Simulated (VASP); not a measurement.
The system is VW.

```
CELL_PARAMETERS angstrom
1.54505 -2.21942 0.00000
1.54505 2.21942 0.00000
0.00000 0.00000 4.27140
ATOMIC_POSITIONS crystal
V 0.00000 0.00000 0.00000
W 0.50000 0.50000 0.50000
```

The cell comes from a database or a generator and needn't be the stable form of this composition.

```yaml
Program: VASP 6.6.1
Task: relaxation of cell and atoms
Functional: PBE
Potentials_or_basis: VASP PAW PBE potentials, release 64 (V_sv, W_sv)
Cutoff: 600 eV
k_mesh: 6 × 6 × 4
Occupations: gaussian, width 0.1 eV
Spin: no spin polarisation
```

At the start: pressure 3.6 GPa; volume 14.65 Å³/atom.

Question: How do energy, volume and symmetry change on relaxing?

Answer: Over 5 steps the energy falls by 2.8 meV/atom and the volume is 14.85 Å³/atom (+1.4 %); space group Cmmm (No. 65, to 0.05 Å).

The path:
```csv
step,energy change (eV),largest force (eV/Å),pressure (GPa),volume (Å³)
1,0.0000,0.0000,3.62,29.29
2,0.0193,0.0000,-7.73,30.72
3,-0.0052,0.0000,-0.25,29.74
4,-0.0052,0.0000,-0.17,29.73
5,-0.0057,0.0000,0.04,29.71
```

Final structure:
```
V W
1.0
     1.55041   -2.24119    0.00000
     1.55041    2.24119    0.00000
     0.00000    0.00000    4.27453
V W
1 1
Direct
  0.00000 0.00000 0.00000
  0.50000 0.50000 0.50000
```

Caveat: the k mesh is coarse (spacing up to 0.41 Å⁻¹), so the values aren't converged.

Time and hardware: the PBE cell relaxation behind this (2 atoms in its input) took 39 s of wall time on one MPI rank of Intel Xeon 6975P-C (Granite Rapids). The command was `mpirun -np 1 vasp_std > vasp.out`. The host was shared with other jobs.
